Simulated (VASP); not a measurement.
# SnAs (Fm-3m) in VASP: a series of runs

One crystal, SnAs, is run at these levels: PBE; tasks: single point.

All numbers are computed with VASP 6.6.1; they aren't measurements. Logs are shortened: lines on timing, memory, paths and dates and some standing lists are left out, and cuts for length are marked.

**1. The crystal as given**

The structure is cubic, space group Fm-3m (No. 225). Conventional cell: a = 5.681 Å, b = 5.681 Å, c = 5.681 Å, α = 90.00°, β = 90.00°, γ = 90.00°. Sn (site symmetry m-3m) has 6 As at 2.84 Å as nearest neighbours. As (site symmetry m-3m) is surrounded by 6 Sn at 2.84 Å.

**2. Single point, PBE**

Input file INCAR:

```
PREC     = Accurate       # precision mode
ENCUT    = 520            # plane-wave cutoff, eV
EDIFF    = 1E-6           # SCF threshold, eV
ISMEAR   = 0              # smearing method
SIGMA    = 0.1            # smearing width, eV
LREAL    = F              # projectors in reciprocal space
LASPH    = T              # aspherical terms in the spheres
NELM     = 60             # most SCF steps
ALGO     = Normal         # electronic algorithm
ISIF     = 2              # what is computed and relaxed
LWAVE    = F              # write WAVECAR
LCHARG   = F              # write CHGCAR
GGA      = PE             # functional
NBANDS   = 16             # bands
```

Input file KPOINTS:

```
Automatic mesh
0
Gamma
  4 4 4
```

Input file POSCAR:

```
SnAs
1.0
    0.0000000000      2.8405000000      2.8405000000
    2.8405000000      0.0000000000      2.8405000000
    2.8405000000      2.8405000000      0.0000000000
Sn As
1 1
Direct
    0.0000000000      0.0000000000      0.0000000000
    0.5000000000      0.5000000000      0.5000000000
```

Potentials or basis: VASP PAW PBE potentials, release 64 (Sn_d, As).

Started as:

```sh
> cat potpaw_PBE.64/Sn_d/POTCAR potpaw_PBE.64/As/POTCAR > POTCAR
> mpirun -np 1 vasp_std > vasp.out
```

OUTCAR:

```text
PREC = Accurate
   ENCUT = 520
   EDIFF = 1E-6
   ISMEAR = 0
   LREAL = F
   LASPH = T
   NELM = 60
   ISIF = 2
   GGA = PE

 ion  position               nearest neighbor table
   1  0.000  0.000  0.000-   2 2.84   2 2.84   2 2.84   2 2.84   2 2.84   2 2.84
   2  0.500  0.500  0.500-   1 2.84   1 2.84   1 2.84   1 2.84   1 2.84   1 2.84

  LATTYP: Found a face centered cubic cell.
 ALAT       =     5.6810000000

  Lattice vectors:

 A1 = (   0.0000000000,   2.8405000000,   2.8405000000)
 A2 = (   2.8405000000,   0.0000000000,   2.8405000000)
 A3 = (   2.8405000000,   2.8405000000,   0.0000000000)

Analysis of symmetry for initial positions (statically):
=====================================================================
 Subroutine PRICEL returns:
 Original cell was already a primitive cell.

 Routine SETGRP: Setting up the symmetry group for a
 face centered cubic supercell.

 Subroutine GETGRP returns: Found 48 space group operations
 (whereof 48 operations were pure point group operations)
 out of a pool of 48 trial point group operations.

The static configuration has the point symmetry O_h .

Analysis of symmetry for dynamics (positions and initial velocities):
=====================================================================
 Subroutine PRICEL returns:
 Original cell was already a primitive cell.

 Routine SETGRP: Setting up the symmetry group for a
 face centered cubic supercell.

 Subroutine GETGRP returns: Found 48 space group operations
 (whereof 48 operations were pure point group operations)
 out of a pool of 48 trial point group operations.

The dynamic configuration has the point symmetry O_h .

 Subroutine INISYM returns: Found 48 space group operations
 (whereof 48 operations are pure point group operations),
 and found     1 'primitive' translations

----------------------------------------------------------------------------------------

                                     Primitive cell

  volume of cell :      45.8368

  direct lattice vectors                    reciprocal lattice vectors
     0.000000000  2.840500000  2.840500000    -0.176025348  0.176025348  0.176025348
     2.840500000  0.000000000  2.840500000     0.176025348 -0.176025348  0.176025348
     2.840500000  2.840500000  0.000000000     0.176025348  0.176025348 -0.176025348

  length of vectors
     4.017073624  4.017073624  4.017073624     0.304884846  0.304884846  0.304884846

  position of ions in fractional coordinates (direct lattice)
     0.000000000  0.000000000  0.000000000
     0.500000000  0.500000000  0.500000000

  ion indices of the primitive-cell ions
   primitive index   ion index
                 1           1
                 2           2

----------------------------------------------------------------------------------------

 KPOINTS: Automatic mesh

Automatic generation of k-mesh.
 Grid dimensions read from file:
 generate k-points for:    4    4    4

 Generating k-lattice:

  Cartesian coordinates                     Fractional coordinates (reciprocal lattice)
    -0.044006337  0.044006337  0.044006337     0.250000000  0.000000000  0.000000000
     0.044006337 -0.044006337  0.044006337     0.000000000  0.250000000  0.000000000
     0.044006337  0.044006337 -0.044006337     0.000000000  0.000000000  0.250000000

  Length of vectors
     0.076221211  0.076221211  0.076221211

  Shift w.r.t. Gamma in fractional coordinates (k-lattice)
     0.000000000  0.000000000  0.000000000

 Subroutine IBZKPT returns following result:
 ===========================================

 Found      8 irreducible k-points:

 Following reciprocal coordinates:
            Coordinates               Weight
  0.000000  0.000000  0.000000      1.000000
  0.250000  0.000000  0.000000      8.000000
  0.500000  0.000000  0.000000      4.000000
  0.250000  0.250000  0.000000      6.000000
  0.500000  0.250000  0.000000     24.000000
 -0.250000  0.250000  0.000000     12.000000
  0.500000  0.500000  0.000000      3.000000
 -0.250000  0.500000  0.250000      6.000000
   k-points           NKPTS =      8   k-points in BZ     NKDIM =      8   number of bands    NBANDS=     16
   number of dos      NEDOS =    301   number of ions     NIONS =      2
   total plane-waves  NPLWV =  27000
   dimension x,y,z NGX =    30 NGY =   30 NGZ =   30
   dimension x,y,z NGXF=    60 NGYF=   60 NGZF=   60
   ions per type =               1   1
   NGX,Y,Z   is equivalent  to a cutoff of  12.42, 12.42, 12.42 a.u.
   NGXF,Y,Z  is equivalent  to a cutoff of  24.83, 24.83, 24.83 a.u.
 SYSTEM =  unknown system
   PREC   = accura    normal or accurate (medium, high low for compatibility)
   ISTART =      0    job   : 0-new  1-cont  2-samecut
   ICHARG =      2    charge: 1-file 2-atom 10-const
   ISPIN  =      1    spin polarized calculation?
   LNONCOLLINEAR =      F non collinear calculations
   LSORBIT =      F    spin-orbit coupling
   LASPH  =      T    aspherical Exc in radial PAW
   ENCUT  =  520.0 eV  38.22 Ry    6.18 a.u.   7.47  7.47  7.47*2*pi/ulx,y,z
   NELM   =     60;   NELMIN=  2; NELMDL= -5     # of ELM steps
   EDIFF  = 0.1E-05   stopping-criterion for ELM
   LREAL  =      F    real-space projection
   EDIFFG = 0.1E-04   stopping-criterion for IOM
   NSW    =      0    number of steps for IOM
   IBRION =     -1    ionic relax: 0-MD 1-quasi-New 2-CG
   NFREE  =      0    steps in history (QN), initial steepest desc. (CG)
   ISIF   =      2    stress and relaxation
   ISYM   =      2    0-nonsym 1-usesym 2-fastsym
   POTIM  = 0.5000    time-step for ionic-motion
   TEBEG  =    0.0;   TEEND  =   0.0 temperature during run
   PSTRESS=    0.0 pullay stress
   NELECT =      19.0000    total number of electrons
   NUPDOWN=      -1.0000    fix difference up-down
   EMIN   =  10.00;   EMAX   =-10.00  energy-range for DOS
   EFERMI =   0.00;   METHOD = LEGACY
   ISMEAR =     0;   SIGMA  =   0.10  broadening in eV -4-tet -1-fermi 0-gaus
   EFERMI_NEDOS =   21; number of points for ismear=-14 and -15
   IALGO  =     38    algorithm
   IMIX   =      4    mixing-type and parameters
     AMIX     =   0.40;   BMIX     =  1.00
     AMIX_MAG =   1.60;   BMIX_MAG =  1.00
  volume/ion in A,a.u.               =      22.92       154.66
  Fermi-wavevector in a.u.,A,eV,Ry     =   1.220641  2.306677 20.272193  1.489964
  Thomas-Fermi vector in A             =   2.355851
   LORBIT       =      0    0 simple, 1 ext, 2 COOP (PROOUT), +10 PAW based schemes
   GGA     = PE    functional components
   LHFCALC =     F    Hartree Fock is set to
   AEXX    =    0.0000 exact exchange contribution
   IVDW    =     0    specifies the selected vdW correction
   LEPSILON=     F    determine dielectric tensor
   LRPA    =     F    only Hartree local field effects (RPA)
 non-spin polarized calculation
 Gauss-broadening in eV      SIGMA  =   0.10
  energy-cutoff  :      520.00
  volume of cell :       45.84
 maximum number of plane-waves:      1243
 NGX is ok and might be reduce to    30
   NGX = 15   NGY = 15   NGZ = 15

 number of electron      18.9999997 magnetization

 Free energy of the ion-electron system (eV)
  ---------------------------------------------------
  ext. energy  EPLUGINS =         0.00000000
  ---------------------------------------------------
  free energy    TOTEN  =        -8.61691573 eV

  energy without entropy =       -8.61129818  energy(sigma->0) =       -8.61410696

 E-fermi :   6.7612     XC(G=0): -10.4105

 val. band max:        6.7134951908   @ k =   0.5000   0.0000   0.0000
 cond. band min:       7.6217922620   @ k =  -0.2500   0.2500   0.0000
 fundamental gap:      0.9082970712
 Fermi energy:         6.7611887103

 k-point     1 :       0.0000    0.0000    0.0000
  band No.  band energies     occupation
      1     -14.2741      2.00000
      2     -14.2741      2.00000
      3     -14.2650      2.00000
      4     -14.2650      2.00000
      5     -14.2650      2.00000
      6      -6.0028      2.00000
      7       4.8651      2.00000
      8       6.2262      2.00000
      9       6.2262      2.00000
     10       6.2262      2.00000
     11      12.9315      0.00000
     12      12.9315      0.00000
     13      12.9315      0.00000
     14      13.3618      0.00000
     15      13.3618      0.00000
     16      13.3618      0.00000

 k-point     2 :       0.2500    0.0000    0.0000
  band No.  band energies     occupation
      1     -14.2818      2.00000
      2     -14.2818      2.00000
      3     -14.2633      2.00000
      4     -14.2533      2.00000
      5     -14.2533      2.00000
      6      -5.2530      2.00000
      7       1.4319      2.00000
      8       6.3484      2.00000
      9       6.3484      2.00000
     10       8.0755      0.00000
     11      10.3639      0.00000
     12      10.3639      0.00000
     13      10.8490      0.00000
     14      13.9675      0.00000
     15      14.9378      0.00000
     16      14.9378      0.00000

 k-point     3 :       0.5000    0.0000    0.0000
  band No.  band energies     occupation
      1     -14.2904      2.00000
      2     -14.2904      2.00000
      3     -14.2617      2.00000
      4     -14.2405      2.00000
      5     -14.2405      2.00000
      6      -3.8396      2.00000
      7      -1.2663      2.00000
      8       6.7135      1.50000
      9       6.7135      1.50000
     10       8.2633      0.00000
     11       8.7027      0.00000
     12       8.7027      0.00000
     13       9.8588      0.00000
     14      17.3417      0.00000
     15      18.3572      0.00000
     16      18.3572      0.00000

 k-point     4 :       0.2500    0.2500    0.0000
  band No.  band energies     occupation
      1     -14.2981      2.00000
      2     -14.2721      2.00000
      3     -14.2665      2.00000
      4     -14.2478      2.00000
      5     -14.2478      2.00000
      6      -5.0008      2.00000
      7       2.1040      2.00000
      8       4.9034      2.00000
      9       4.9034      2.00000
     10       6.2922      2.00000
     11      11.0464      0.00000
     12      11.5915      0.00000
     13      13.4581      0.00000
     14      13.4581      0.00000
     15      17.1477      0.00000
     16      17.2333      0.00000

 k-point     5 :       0.5000    0.2500    0.0000
  band No.  band energies     occupation
      1     -14.3076      2.00000
      2     -14.2735      2.00000
      3     -14.2653      2.00000
      4     -14.2421      2.00000
      5     -14.2362      2.00000
      6      -3.6322      2.00000
      7      -0.1679      2.00000
      8       3.4231      2.00000
      9       4.8557      2.00000
     10       5.8600      2.00000
     11      11.6609      0.00000
     12      11.8847      0.00000
     13      13.0213      0.00000
     14      14.1922      0.00000
     15      18.4305      0.00000
     16      18.8260      0.00000

 k-point     6 :      -0.2500    0.2500    0.0000
  band No.  band energies     occupation
      1     -14.2919      2.00000
      2     -14.2840      2.00000
      3     -14.2562      2.00000
      4     -14.2473      2.00000
      5     -14.2466      2.00000
      6      -4.1326      2.00000
      7       0.0920      2.00000
      8       3.3901      2.00000
      9       6.3227      2.00000
     10       7.6218      0.00000
     11       9.6848      0.00000
     12      10.5301      0.00000
     13      13.1755      0.00000
     14      15.3269      0.00000
     15      15.8047      0.00000
     16      17.6188      0.00000

 k-point     7 :       0.5000    0.5000    0.0000
  band No.  band energies     occupation
      1     -14.3284      2.00000
      2     -14.2792      2.00000
      3     -14.2589      2.00000
      4     -14.2295      2.00000
      5     -14.2295      2.00000
      6      -3.2502      2.00000
      7       1.3752      2.00000
      8       1.8240      2.00000
      9       3.9560      2.00000
     10       3.9560      2.00000
     11      10.0290      0.00000
     12      15.0629      0.00000
     13      15.0629      0.00000
     14      16.6441      0.00000
     15      19.0996      0.00000
     16      21.2470      0.00000

 k-point     8 :      -0.2500    0.5000    0.2500
  band No.  band energies     occupation
      1     -14.3111      2.00000
      2     -14.2732      2.00000
      3     -14.2550      2.00000
      4     -14.2550      2.00000
      5     -14.2295      2.00000
      6      -3.0420      2.00000
      7       0.2094      2.00000
      8       2.3916      2.00000
      9       2.3916      2.00000
     10       8.3055      0.00000
     11       9.5686      0.00000
     12      13.3599      0.00000
     13      13.3599      0.00000
     14      16.3904      0.00000
     15      16.3904      0.00000
     16      20.6991      0.00000

------------------------ aborting loop because EDIFF is reached ----------------------------------------

  FORCE on cell =-STRESS in cart. coord.  units (eV):
  Direction    XX          YY          ZZ          XY          YZ          ZX
  --------------------------------------------------------------------------------------
  -------------------------------------------------------------------------------------
  Total        1.2451823      1.2451823      1.2451823     -0.0000000     -0.0000000      0.0000000
  in kB       43.5240327     43.5240327     43.5240327     -0.0000000     -0.0000000      0.0000000
  external PRESSURE =      43.5240327 kB  Pullay stress =       0.0000000 kB

 VOLUME and BASIS-vectors are now :
 -----------------------------------------------------------------------------
  energy-cutoff  :      520.00
  volume of cell :       45.84
      direct lattice vectors                 reciprocal lattice vectors
     0.000000000  2.840500000  2.840500000    -0.176025348  0.176025348  0.176025348
     2.840500000  0.000000000  2.840500000     0.176025348 -0.176025348  0.176025348
     2.840500000  2.840500000  0.000000000     0.176025348  0.176025348 -0.176025348

 POSITION                                       TOTAL-FORCE (eV/Angst)
 -----------------------------------------------------------------------------------
      0.00000      0.00000      0.00000        -0.000000     -0.000000      0.000000
      2.84050      2.84050      2.84050         0.000000      0.000000     -0.000000
 -----------------------------------------------------------------------------------
    total drift:                               -0.000000      0.000000      0.000000

  FREE ENERGIE OF THE ION-ELECTRON SYSTEM (eV)
  ---------------------------------------------------
  free  energy   TOTEN  =        -8.6169157321 eV

  energy  without entropy=       -8.6112981823  energy(sigma->0) =       -8.61410696
```

It took 8.4 s on 1 thread of Intel Xeon Platinum 8259CL at 2.50GHz (Skylake/Cascade Lake), shared host; peak memory 0.16 GiB.

What came out:

- Free energy: -8.6169 eV
- Pressure: 4.4 GPa
- Band gap on the k mesh: none (metal or under the smearing width)

Caveat: the k mesh is coarse (spacing up to 0.48 Å⁻¹), so the values aren't converged.

[end of part 1 of 2]
